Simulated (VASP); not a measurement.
# Ta2O5: 3 phases side by side

Which of 3 structures of Ta2O5 is lowest in energy, and does the functional change the order? Phases are named by their space groups. Left out of the table: Pccm, which relaxed into a phase listed. The structure below is that of the C2/c phase.

Calculated with VASP 6.6.1; PBEsol; plane waves and PAW (Ta_pv, O), in the first sound run; inputs show where later runs differ.

Report form: the programs' logs are mostly left out.

### 1. The starting structure

It takes space group C2/c (No. 15, monoclinic). Conventional cell: a = 12.785 Å, b = 4.854 Å, c = 5.528 Å, α = 90.00°, β = 104.26°, γ = 90.00°. Nearest to Ta lie 5 O at 1.67 to 2.17 Å. O has 2 Ta at 1.90 Å nearest. O has 2 Ta at 1.67 to 2.10 Å nearest. O has 2 Ta at 1.91 to 2.17 Å nearest. Farther neighbours and most contacts between anions are not listed.

As a file:

```xyz
14
Lattice="6.3926 -2.4268 0.0000 6.3926 2.4268 0.0000 -1.3619 0.0000 5.3572" Properties=species:S:1:pos:R:3 pbc="T T T"
Ta    7.8190   -1.2280    1.4052
Ta    4.2854   -1.2280    1.2734
Ta    3.6044    1.2280    3.9520
Ta    7.1380    1.2280    4.0838
O     6.0522   -1.9318    1.3393
O     5.3712    1.9318    4.0179
O     3.6252    0.2475    5.3036
O     7.1172    0.2475    2.7322
O     7.7982   -0.2475    0.0536
O     4.3061   -0.2475    2.6250
O     9.7320   -0.3349    1.9018
O     2.3724   -0.3349    0.7768
O     1.6914    0.3349    3.4554
O     9.0510    0.3349    4.5804
```

### 2. Relax the crystal, PBEsol

One member in full, the C2/c phase: cell and atoms relax with the symmetry of the start.

This step took 2 runs, an earlier one stopped by its limit of time or steps; the last is shown.

Level: PBEsol; plane waves and PAW (Ta_pv, O).

INCAR reads:

```
SYSTEM = Ta2O5
PREC = Accurate
ENCUT = 520
EDIFF = 1E-06
NELM = 120
ISMEAR = 0
SIGMA = 0.02
LREAL = .FALSE.
ALGO = Normal
GGA = PS
NBANDS = 66
LASPH = .TRUE.
LORBIT = 11
LWAVE = .FALSE.
LCHARG = .FALSE.
KPAR = 4
IBRION = 2
NSW = 60
ISIF = 3
EDIFFG = -0.01
POTIM = 0.25
```

POSCAR reads:

```
Ta2O5
1.0
    6.4184847354     -2.4387460681      0.1091501678
    6.4184847354      2.4387460681      0.1091501678
   -1.2738989275      0.0000000000      5.3814647681
Ta O
4 10
Direct
    0.8964188692      0.3850217785      0.2764782339
    0.6149782215      0.1035811308      0.2235217661
    0.1035811308      0.6149782215      0.7235217661
    0.3850217785      0.8964188692      0.7764782339
    0.8994731990      0.1005268010      0.2500000000
    0.1005268010      0.8994731990      0.7500000000
    0.3416758398      0.4359663621      0.0089555507
    0.5640336379      0.6583241602      0.4910444493
    0.6583241602      0.5640336379      0.9910444493
    0.4359663621      0.3416758398      0.5089555507
    0.8646339469      0.7248291804      0.3697821923
    0.2751708196      0.1353660531      0.1302178077
    0.1353660531      0.2751708196      0.6302178077
    0.7248291804      0.8646339469      0.8697821923
```

KPOINTS reads:

```
Automatic mesh
0
Gamma
5 5 5
0 0 0
```

The projector-augmented-wave data sets are Ta_pv and O (PBE family, release 64).

Started as:

```
$ mpirun -np 4 vasp_std
```

Elapsed: 26 min, on 4 MPI ranks of Intel Xeon Platinum 8375C at 2.90GHz (Ice Lake), shared host; peak memory 2.3 GiB.

This run gave:

```
energy(sigma→0) of the program : -142.3728 eV
stress, compression positive   : xx, yy, zz 0.08, 0.03, -0.03 GPa
volume                         : 167.883 Å³
ionic steps                    : 31
```

### 3. Energy at another level, r2SCAN

The relaxed cell is held, and its energy is taken at another level.

Level: r2SCAN; plane waves and PAW (Ta_pv, O).

INCAR reads:

```
SYSTEM = Ta2O5
PREC = Accurate
ENCUT = 520
EDIFF = 1E-06
NELM = 100
ISMEAR = 0
SIGMA = 0.02
LREAL = .FALSE.
ALGO = Normal
METAGGA = R2SCAN
LASPH = .TRUE.
NBANDS = 66
LORBIT = 11
LWAVE = .FALSE.
LCHARG = .FALSE.
KPAR = 4
```

POSCAR reads:

```
Ta2O5
1.0
    6.4179232327     -2.4347300769      0.0340555337
    6.4179232327      2.4347300769      0.0340555337
   -1.3367844364      0.0000000000      5.3648627419
Ta O
4 10
Direct
    0.8953544292      0.3857741269      0.2687485292
    0.6142258731      0.1046455708      0.2312514708
    0.1046455708      0.6142258731      0.7312514708
    0.3857741269      0.8953544292      0.7687485292
    0.8982681610      0.1017318390      0.2500000000
    0.1017318390      0.8982681610      0.7500000000
    0.3364037145      0.4423276736      0.0226601583
    0.5576723264      0.6635962855      0.4773398417
    0.6635962855      0.5576723264      0.9773398417
    0.4423276736      0.3364037145      0.5226601583
    0.8658393400      0.7235951205      0.3719066437
    0.2764048795      0.1341606600      0.1280933563
    0.1341606600      0.2764048795      0.6280933563
    0.7235951205      0.8658393400      0.8719066437
```

KPOINTS is that of step 2.

Started as:

```
$ mpirun -np 4 vasp_std
```

It took 6.7 min on 4 MPI ranks; peak memory 2.3 GiB.

Numbers from this step:

- energy(sigma→0) of the program: -297.2565 eV
- stress, compression positive: xx, yy, zz 1.20, 0.73, 0.88; xy, yz, zx 0.00, 0.00, 0.17 GPa

The run ends at a pressure of 0.94 GPa, with forces up to 0.24 eV/Å.

### 4. Energy at another level, r2SCAN+rVV10

Level: r2SCAN with rVV10; plane waves and PAW (Ta_pv, O).

Edit INCAR of step 3 so:

```diff
@@ -10,2 +10,6 @@
 METAGGA = R2SCAN
+LUSE_VDW = .TRUE.
+IVDW_NL = 2
+BPARAM = 11.95
+CPARAM = 0.0093
 LASPH = .TRUE.
```

POSCAR is that of step 3.

KPOINTS is that of step 3.

Started as:

```
$ mpirun -np 4 vasp_std
```

It took 11 min on 4 MPI ranks; peak memory 3.9 GiB.

Numbers from this step:

```
energy(sigma→0) of the program : -294.6091 eV
stress, compression positive   : xx, yy, zz 0.01, -0.49, -0.28; xy, yz, zx 0.00, 0.00, 0.16 GPa
```

The run ends at a pressure of -0.25 GPa, with forces up to 0.21 eV/Å.

### 5. Energy at another level, LDA

Level: LDA; plane waves and PAW (Ta_pv, O).

INCAR reads:

```
SYSTEM = Ta2O5
PREC = Accurate
ENCUT = 520
EDIFF = 1E-06
NELM = 100
ISMEAR = 0
SIGMA = 0.02
LREAL = .FALSE.
ALGO = Normal
GGA = CA
NBANDS = 66
LASPH = .TRUE.
LORBIT = 11
LWAVE = .FALSE.
LCHARG = .FALSE.
KPAR = 4
```

POSCAR is that of step 4.

KPOINTS is that of step 4.

Started as:

```
$ mpirun -np 4 vasp_std
```

Wall time 1.8 min (4 MPI ranks); peak memory 1.9 GiB.

Read from the output:

| Quantity | Value |
| --- | --- |
| energy(sigma→0) of the program | -148.9634 eV |
| stress, compression positive | xx, yy, zz -4.37, -4.32, -4.45 GPa |

The run ends at a pressure of -4.38 GPa, with forces up to 0.16 eV/Å.

### 6. Dielectric response, PBEsol

Linear response on the relaxed cell.

Level: PBEsol; plane waves and PAW (Ta_pv, O).

INCAR reads:

```
SYSTEM = Ta2O5
PREC = Accurate
ENCUT = 520
EDIFF = 1E-08
NELM = 120
ISMEAR = 0
SIGMA = 0.02
LREAL = .FALSE.
ALGO = Normal
GGA = PS
NBANDS = 66
LASPH = .TRUE.
LWAVE = .FALSE.
LCHARG = .FALSE.
KPAR = 4
LEPSILON = .TRUE.
```

POSCAR is that of step 5.

KPOINTS reads:

```
Automatic mesh
0
Gamma
5 5 4
0 0 0
```

Started as:

```
$ mpirun -np 4 vasp_std
```

The job ended after 27 min (4 MPI ranks; peak memory 4.4 GiB).

Numbers from this step:

```
stress, compression positive : xx, yy, zz 0.08, 0.04, -0.02 GPa
ε∞, diagonal                 : 5.88, 5.54, 5.85
```

### 7. The whole series

Hybrid runs start from orbitals of a short PBEsol run, not shown.

The LDA runs use the data sets made with PBE.

The other members went through these steps as far as the tables show, with one cutoff; 25 runs are not shown, of which 2 ended short or failed. The session took 21 core hours (wall time by ranks) on a shared machine.

Begun but not finished: C2/m.

Gaps are left out of the table: they were read on meshes alone, which can miss band edges, and a phase here has under a picked 1.5 eV.

Energies from the C2/c phase; other levels are single points on the cells relaxed at PBEsol.

```
phase  atoms  space group at the start  space group relaxed  volume (Å³/f.u.)  energy, PBEsol (meV/f.u.)  energy, r2SCAN (meV/f.u.)  energy, r2SCAN+rVV10 (meV/f.u.)  energy, LDA (meV/f.u.)
 C2/c     14                        15                   15              83.9                        0.0                        0.0                              0.0                     0.0
 Pmmn     14                        59                   59              96.7                       55.2                       93.3                            228.3                   150.9
 Pmmm      7                        47                   47              91.4                     2311.0                     2364.1                           2440.8                  2416.6
```

```
phase  ε∞ (mean)
 C2/c       5.76
 Pmmn       5.44
 Pmmm
```

A blank entry does not apply, was not run or did not finish.

### 8. Summary of results

```
lowest at PBEsol       : C2/c, 55.2 meV/f.u. under Pmmn
lowest at r2SCAN       : C2/c, 93.3 meV/f.u. under Pmmn
lowest at r2SCAN+rVV10 : C2/c, 228.3 meV/f.u. under Pmmn
lowest at LDA          : C2/c, 150.9 meV/f.u. under Pmmn
```

In words: The single points sit under pressure or tension of up to 4.4 GPa in size, which can shift small margins between phases of unlike volume. All levels put the same phase lowest. Meshes were set by a spacing in reciprocal space, rounded up for each cell and run, and were not tested; margins of about 10 meV per atom that involve metallic or gapless phases need denser ones. Dielectric columns are linear response at the first level, on meshes of their own. Only the first level is at its own zero pressure; the others are single points under whatever pressure they find in these cells, which can shift small differences. Vibrations, surfaces and strain are left out.

[Lines on the potential files, build, host, timing and source positions are cut from VASP's logs without a mark.]

[Logs are printed without paths, hosts, clocks, repeated set-up lines and the standing remarks that a program may print on its own settings, such as how far it seeks lower states.]

[Hosts, paths, dates, database ids (printed as entryN), source tags and the programs' standing remarks are cut or masked in the printed files.]

[In band tables of VASP the shares of atoms and orbitals are scaled to a sum of 1 inside the atoms' spheres.]
